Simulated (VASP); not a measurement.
# ZnAg3 (Pm-3m) in VASP: single point with r2SCAN

Aim: the single point of ZnAg3 with r2SCAN.

Program: VASP 6.6.1. These are calculated values, not measurements. Logs are shortened: lines on timing, memory, paths and dates and some standing lists are left out, and cuts for length are marked.

**1. The cell of the first run**

Symmetry: Pm-3m, No. 221, cubic system. Conventional cell: a = 4.040 Å, b = 4.040 Å, c = 4.040 Å, α = 90.00°, β = 90.00°, γ = 90.00°. Within 3.8 Å of Zn (site symmetry m-3m) lie 12 Ag at 2.86 Å. Within 3.8 Å of Ag (site symmetry 4/mmm) lie 4 Zn at 2.86 Å and 8 Ag at 2.86 Å.

**2. Single point, r2SCAN**

File POSCAR:

```
ZnAg3
1.0
    4.0402695946      0.0000000000      0.0000000000
    0.0000000000      4.0402695946      0.0000000000
    0.0000000000      0.0000000000      4.0402695946
Zn Ag
1 3
Direct
    0.0000000000      0.0000000000      0.0000000000
    0.0000000000      0.5000000000      0.5000000000
    0.5000000000      0.0000000000      0.5000000000
    0.5000000000      0.5000000000      0.0000000000
```

File INCAR.step1:

```
SYSTEM = ZnAg3
PREC = Accurate
ENCUT = 520
ISMEAR = -1
SIGMA = 0.1
LREAL = .False.
LASPH = .True.
NELM = 80
NBANDS = 30
GGA = PE
ALGO = Normal
EDIFF = 1E-4
LWAVE = .True.
LCHARG = .False.
```

File INCAR.step2:

```
SYSTEM = ZnAg3
PREC = Accurate
ENCUT = 520
EDIFF = 1E-7
ISMEAR = -1
SIGMA = 0.1
LREAL = .False.
LASPH = .True.
NELM = 80
ALGO = Normal
ISIF = 2
LWAVE = .False.
LCHARG = .False.
METAGGA = R2SCAN
LMIXTAU = .True.
NBANDS = 30
ISTART = 1
```

File KPOINTS:

```
Automatic mesh
0
Gamma
  10 10 10
  0 0 0
```

Potentials or basis: VASP PAW PBE potentials, release 64 (Zn, Ag).

Started as:

```console
$ cat potpaw_PBE.64/Zn/POTCAR potpaw_PBE.64/Ag/POTCAR > POTCAR
$ cp INCAR.step1 INCAR
$ mpirun -np 1 vasp_std > vasp.out
$ cp INCAR.step2 INCAR
$ mpirun -np 1 vasp_std > vasp.out
```

OUTCAR:

```text
SYSTEM = ZnAg3
   PREC = Accurate
   ENCUT = 520
   EDIFF = 1E-7
   ISMEAR = -1
   LREAL = .False.
   LASPH = .True.
   NELM = 80
   ISIF = 2
   METAGGA = R2SCAN
   ISTART = 1

 ion  position               nearest neighbor table
   1  0.000  0.000  0.000-   2 2.86   3 2.86   4 2.86   2 2.86   3 2.86   2 2.86   4 2.86   2 2.86
                             3 2.86   4 2.86   3 2.86   4 2.86
   2  0.000  0.500  0.500-   1 2.86   3 2.86   4 2.86   1 2.86   4 2.86   1 2.86   3 2.86   1 2.86
                             3 2.86   4 2.86   4 2.86   3 2.86
   3  0.500  0.000  0.500-   1 2.86   2 2.86   4 2.86   1 2.86   4 2.86   2 2.86   4 2.86   4 2.86
                             1 2.86   2 2.86   1 2.86   2 2.86
   4  0.500  0.500  0.000-   1 2.86   2 2.86   3 2.86   2 2.86   3 2.86   1 2.86   3 2.86   3 2.86
                             1 2.86   2 2.86   2 2.86   1 2.86

  LATTYP: Found a simple cubic cell.
 ALAT       =     4.0402695946

  Lattice vectors:

 A1 = (   4.0402695946,   0.0000000000,   0.0000000000)
 A2 = (   0.0000000000,   4.0402695946,   0.0000000000)
 A3 = (   0.0000000000,   0.0000000000,   4.0402695946)

Analysis of symmetry for initial positions (statically):
=====================================================================
 Subroutine PRICEL returns:
 Original cell was already a primitive cell.

 Routine SETGRP: Setting up the symmetry group for a
 simple cubic supercell.

 Subroutine GETGRP returns: Found 48 space group operations
 (whereof 48 operations were pure point group operations)
 out of a pool of 48 trial point group operations.

The static configuration has the point symmetry O_h .

Analysis of symmetry for dynamics (positions and initial velocities):
=====================================================================
 Subroutine PRICEL returns:
 Original cell was already a primitive cell.

 Routine SETGRP: Setting up the symmetry group for a
 simple cubic supercell.

 Subroutine GETGRP returns: Found 48 space group operations
 (whereof 48 operations were pure point group operations)
 out of a pool of 48 trial point group operations.

The dynamic configuration has the point symmetry O_h .

 Subroutine INISYM returns: Found 48 space group operations
 (whereof 48 operations are pure point group operations),
 and found     1 'primitive' translations

----------------------------------------------------------------------------------------

                                     Primitive cell

  volume of cell :      65.9525

  direct lattice vectors                    reciprocal lattice vectors
     4.040269595  0.000000000  0.000000000     0.247508236  0.000000000  0.000000000
     0.000000000  4.040269595  0.000000000     0.000000000  0.247508236  0.000000000
     0.000000000  0.000000000  4.040269595     0.000000000  0.000000000  0.247508236

  length of vectors
     4.040269595  4.040269595  4.040269595     0.247508236  0.247508236  0.247508236

  position of ions in fractional coordinates (direct lattice)
     0.000000000  0.000000000  0.000000000
     0.000000000  0.500000000  0.500000000
     0.500000000  0.000000000  0.500000000
     0.500000000  0.500000000  0.000000000

  ion indices of the primitive-cell ions
   primitive index   ion index
                 1           1
                 2           2
                 3           3
                 4           4

----------------------------------------------------------------------------------------

 KPOINTS: Automatic mesh

Automatic generation of k-mesh.
 Grid dimensions read from file:
 generate k-points for:   10   10   10

 Generating k-lattice:

  Cartesian coordinates                     Fractional coordinates (reciprocal lattice)
     0.024750824  0.000000000  0.000000000     0.100000000  0.000000000  0.000000000
     0.000000000  0.024750824  0.000000000     0.000000000  0.100000000  0.000000000
     0.000000000  0.000000000  0.024750824     0.000000000  0.000000000  0.100000000

  Length of vectors
     0.024750824  0.024750824  0.024750824

  Shift w.r.t. Gamma in fractional coordinates (k-lattice)
     0.000000000  0.000000000  0.000000000

 Subroutine IBZKPT returns following result:
 ===========================================

 Found     56 irreducible k-points:

 Following reciprocal coordinates:
            Coordinates               Weight
  0.000000  0.000000  0.000000      1.000000
  0.100000  0.000000  0.000000      6.000000
  0.200000  0.000000  0.000000      6.000000
  0.300000  0.000000  0.000000      6.000000
  0.400000  0.000000  0.000000      6.000000
  0.500000  0.000000  0.000000      3.000000
[... 16 lines left out ...]
  0.200000  0.100000  0.100000     24.000000
  0.300000  0.100000  0.100000     24.000000
 [... further k-points ...]
   k-points           NKPTS =     56   k-points in BZ     NKDIM =     56   number of bands    NBANDS=     30
   number of dos      NEDOS =    301   number of ions     NIONS =      4
   total plane-waves  NPLWV =  27000
   dimension x,y,z NGX =    30 NGY =   30 NGZ =   30
   dimension x,y,z NGXF=    60 NGYF=   60 NGZF=   60
   ions per type =               1   3
   NGX,Y,Z   is equivalent  to a cutoff of  12.34, 12.34, 12.34 a.u.
   NGXF,Y,Z  is equivalent  to a cutoff of  24.69, 24.69, 24.69 a.u.
 SYSTEM =  ZnAg3
   PREC   = accura    normal or accurate (medium, high low for compatibility)
   ISTART =      1    job   : 0-new  1-cont  2-samecut
   ICHARG =      0    charge: 1-file 2-atom 10-const
   ISPIN  =      1    spin polarized calculation?
   LNONCOLLINEAR =      F non collinear calculations
   LSORBIT =      F    spin-orbit coupling
   LASPH  =      T    aspherical Exc in radial PAW
   ENCUT  =  520.0 eV  38.22 Ry    6.18 a.u.   7.51  7.51  7.51*2*pi/ulx,y,z
   NELM   =     80;   NELMIN=  2; NELMDL=  0     # of ELM steps
   EDIFF  = 0.1E-06   stopping-criterion for ELM
   LREAL  =      F    real-space projection
   EDIFFG = 0.1E-05   stopping-criterion for IOM
   NSW    =      0    number of steps for IOM
   IBRION =     -1    ionic relax: 0-MD 1-quasi-New 2-CG
   NFREE  =      0    steps in history (QN), initial steepest desc. (CG)
   ISIF   =      2    stress and relaxation
   ISYM   =      2    0-nonsym 1-usesym 2-fastsym
   POTIM  = 0.5000    time-step for ionic-motion
   TEBEG  =    0.0;   TEEND  =   0.0 temperature during run
   PSTRESS=    0.0 pullay stress
   NELECT =      45.0000    total number of electrons
   NUPDOWN=      -1.0000    fix difference up-down
   EMIN   =  10.00;   EMAX   =-10.00  energy-range for DOS
   EFERMI =   0.00;   METHOD = LEGACY
   ISMEAR =    -1;   SIGMA  =   0.10  broadening in eV -4-tet -1-fermi 0-gaus
   EFERMI_NEDOS =   21; number of points for ismear=-14 and -15
   IALGO  =     38    algorithm
   IMIX   =      4    mixing-type and parameters
     AMIX     =   0.40;   BMIX     =  1.00
     AMIX_MAG =   1.60;   BMIX_MAG =  1.00
  volume/ion in A,a.u.               =      16.49       111.27
  Fermi-wavevector in a.u.,A,eV,Ry     =   1.441237  2.723543 28.261523  2.077163
  Thomas-Fermi vector in A             =   2.559891
   LORBIT       =      0    0 simple, 1 ext, 2 COOP (PROOUT), +10 PAW based schemes
   METAGGA = R2SCAN    functional components
   LHFCALC =     F    Hartree Fock is set to
   AEXX    =    0.0000 exact exchange contribution
   IVDW    =     0    specifies the selected vdW correction
   LEPSILON=     F    determine dielectric tensor
   LRPA    =     F    only Hartree local field effects (RPA)
 non-spin polarized calculation
  energy-cutoff  :      520.00
  volume of cell :       65.95
 maximum number of plane-waves:      1806
   NGX = 15   NGY = 15   NGZ = 15

 number of electron      44.9999990 magnetization

 Free energy of the ion-electron system (eV)
  ---------------------------------------------------
  ext. energy  EPLUGINS =         0.00000000
  ---------------------------------------------------
  free energy    TOTEN  =       -73.04206720 eV

  energy without entropy =      -73.00829982  energy(sigma->0) =      -73.02518351

 E-fermi :   7.3755     XC(G=0): -12.9792

 val. band max:        7.2994201624   @ k =   0.2000   0.2000   0.1000
 cond. band min:       7.4258878278   @ k =   0.1000   0.0000   0.0000
 fundamental gap:      0.1264676654
 Fermi energy:         7.3754819957

 k-point     1 :       0.0000    0.0000    0.0000
  band No.  band energies     occupation
      1      -1.5760      2.00000
      2      -0.6352      2.00000
      3      -0.6352      2.00000
      4      -0.5320      2.00000
      5      -0.5320      2.00000
      6      -0.5320      2.00000
[... 22 lines left out ...]
     29      16.9952      0.00000
     30      16.9952      0.00000

 k-point     2 :       0.1000    0.0000    0.0000
  band No.  band energies     occupation
      1      -1.4702      2.00000
      2      -0.6145      2.00000
      3      -0.6105      2.00000
      4      -0.5210      2.00000
      5      -0.5120      2.00000
      6      -0.5120      2.00000
[... 22 lines left out ...]
     29      16.8705      0.00000
     30      16.8705      0.00000

 k-point     3 :       0.2000    0.0000    0.0000
  band No.  band energies     occupation
      1      -1.1625      2.00000
      2      -0.5608      2.00000
      3      -0.5397      2.00000
      4      -0.4917      2.00000
      5      -0.4572      2.00000
      6      -0.4572      2.00000
[... 22 lines left out ...]
     29      16.1903      0.00000
     30      16.4006      0.00000

 k-point     4 :       0.3000    0.0000    0.0000
  band No.  band energies     occupation
      1      -0.7146      2.00000
      2      -0.4959      2.00000
      3      -0.4544      2.00000
      4      -0.4035      2.00000
      5      -0.3834      2.00000
      6      -0.3834      2.00000
[... 22 lines left out ...]
     29      15.4777      0.00000
     30      16.2818      0.00000

 k-point     5 :       0.4000    0.0000    0.0000
  band No.  band energies     occupation
      1      -0.4718      2.00000
      2      -0.4446      2.00000
      3      -0.4232      2.00000
      4      -0.3177      2.00000
      5      -0.3177      2.00000
      6       0.0567      2.00000
[... 22 lines left out ...]
     29      15.1352      0.00000
     30      15.4205      0.00000
[... 526 lines left out ...]
     29      16.6111      0.00000
     30      16.6111      0.00000

 k-point    22 :       0.1000    0.1000    0.1000
  band No.  band energies     occupation
      1      -1.2658      2.00000
      2      -0.5731      2.00000
      3      -0.5731      2.00000
      4      -0.4850      2.00000
      5      -0.4850      2.00000
      6      -0.4739      2.00000
[... 22 lines left out ...]
     29      16.5318      0.00000
     30      16.5318      0.00000

 k-point    23 :       0.2000    0.1000    0.1000
  band No.  band energies     occupation
      1      -0.9761      2.00000
      2      -0.5308      2.00000
      3      -0.5141      2.00000
      4      -0.4556      2.00000
      5      -0.4327      2.00000
      6      -0.4145      2.00000
[... 22 lines left out ...]
     29      15.7681      0.00000
     30      16.8975      0.00000

 k-point    24 :       0.3000    0.1000    0.1000
  band No.  band energies     occupation
      1      -0.5898      2.00000
      2      -0.4726      2.00000
      3      -0.4380      2.00000
      4      -0.4065      2.00000
      5      -0.3722      2.00000
      6      -0.2706      2.00000
[... 22 lines left out ...]
     29      16.9084      0.00000
     30      17.6142      0.00000

 [... further k-points ...]

------------------------ aborting loop because EDIFF is reached ----------------------------------------

  FORCE on cell =-STRESS in cart. coord.  units (eV):
  Direction    XX          YY          ZZ          XY          YZ          ZX
  --------------------------------------------------------------------------------------
  -------------------------------------------------------------------------------------
  Total        0.0809903      0.0809903      0.0809903     -0.0000000      0.0000000     -0.0000000
  in kB        1.9674897      1.9674897      1.9674897     -0.0000000      0.0000000     -0.0000000
  external PRESSURE =       1.9674897 kB  Pullay stress =       0.0000000 kB

 VOLUME and BASIS-vectors are now :
 -----------------------------------------------------------------------------
  energy-cutoff  :      520.00
  volume of cell :       65.95
      direct lattice vectors                 reciprocal lattice vectors
     4.040269595  0.000000000  0.000000000     0.247508236  0.000000000  0.000000000
     0.000000000  4.040269595  0.000000000     0.000000000  0.247508236  0.000000000
     0.000000000  0.000000000  4.040269595     0.000000000  0.000000000  0.247508236

 POSITION                                       TOTAL-FORCE (eV/Angst)
 -----------------------------------------------------------------------------------
      0.00000      0.00000      0.00000         0.000000      0.000000      0.000000
      0.00000      2.02013      2.02013         0.000000      0.000000      0.000000
      2.02013      0.00000      2.02013         0.000000      0.000000      0.000000
      2.02013      2.02013      0.00000         0.000000      0.000000      0.000000
 -----------------------------------------------------------------------------------
    total drift:                                0.000000      0.000000     -0.000000

  FREE ENERGIE OF THE ION-ELECTRON SYSTEM (eV)
  ---------------------------------------------------
  free  energy   TOTEN  =       -73.0420672010 eV

  energy  without entropy=      -73.0082998215  energy(sigma->0) =      -73.02518351
```

Run time: 9.4 min. Hardware: 1 thread of AMD EPYC 7R43 (Zen 3), shared host; peak memory 0.2 GiB.

What came out:

```yaml
Free_energy: -73.0421 eV
Pressure: 0.2 GPa
```

Levels at points of the mesh, in eV from the Fermi level:
| k point | band 19 | band 20 | band 21 | band 22 | band 23 | band 24 | band 25 | band 26 |
| --- | --- | --- | --- | --- | --- | --- | --- | --- |
| (0.00, 0.00, 0.00) | -3.24 | -3.24 | -3.24 | 0.76 | 0.76 | 0.76 | 4.60 | 6.09 |
| (0.50, 0.00, 0.00) | -4.41 | -4.32 | -3.92 | -3.24 | 4.71 | 4.71 | 4.92 | 5.36 |
| (0.50, 0.50, 0.00) | -4.30 | -4.30 | -2.35 | -2.08 | -1.11 | -1.11 | 7.05 | 7.20 |
| (0.50, 0.50, 0.50) | -3.47 | -3.47 | -1.44 | -1.44 | -1.44 | -0.52 | 1.09 | 2.96 |

Caveat: the PAW data sets were made with another functional, which shifts forces and pressure a little.
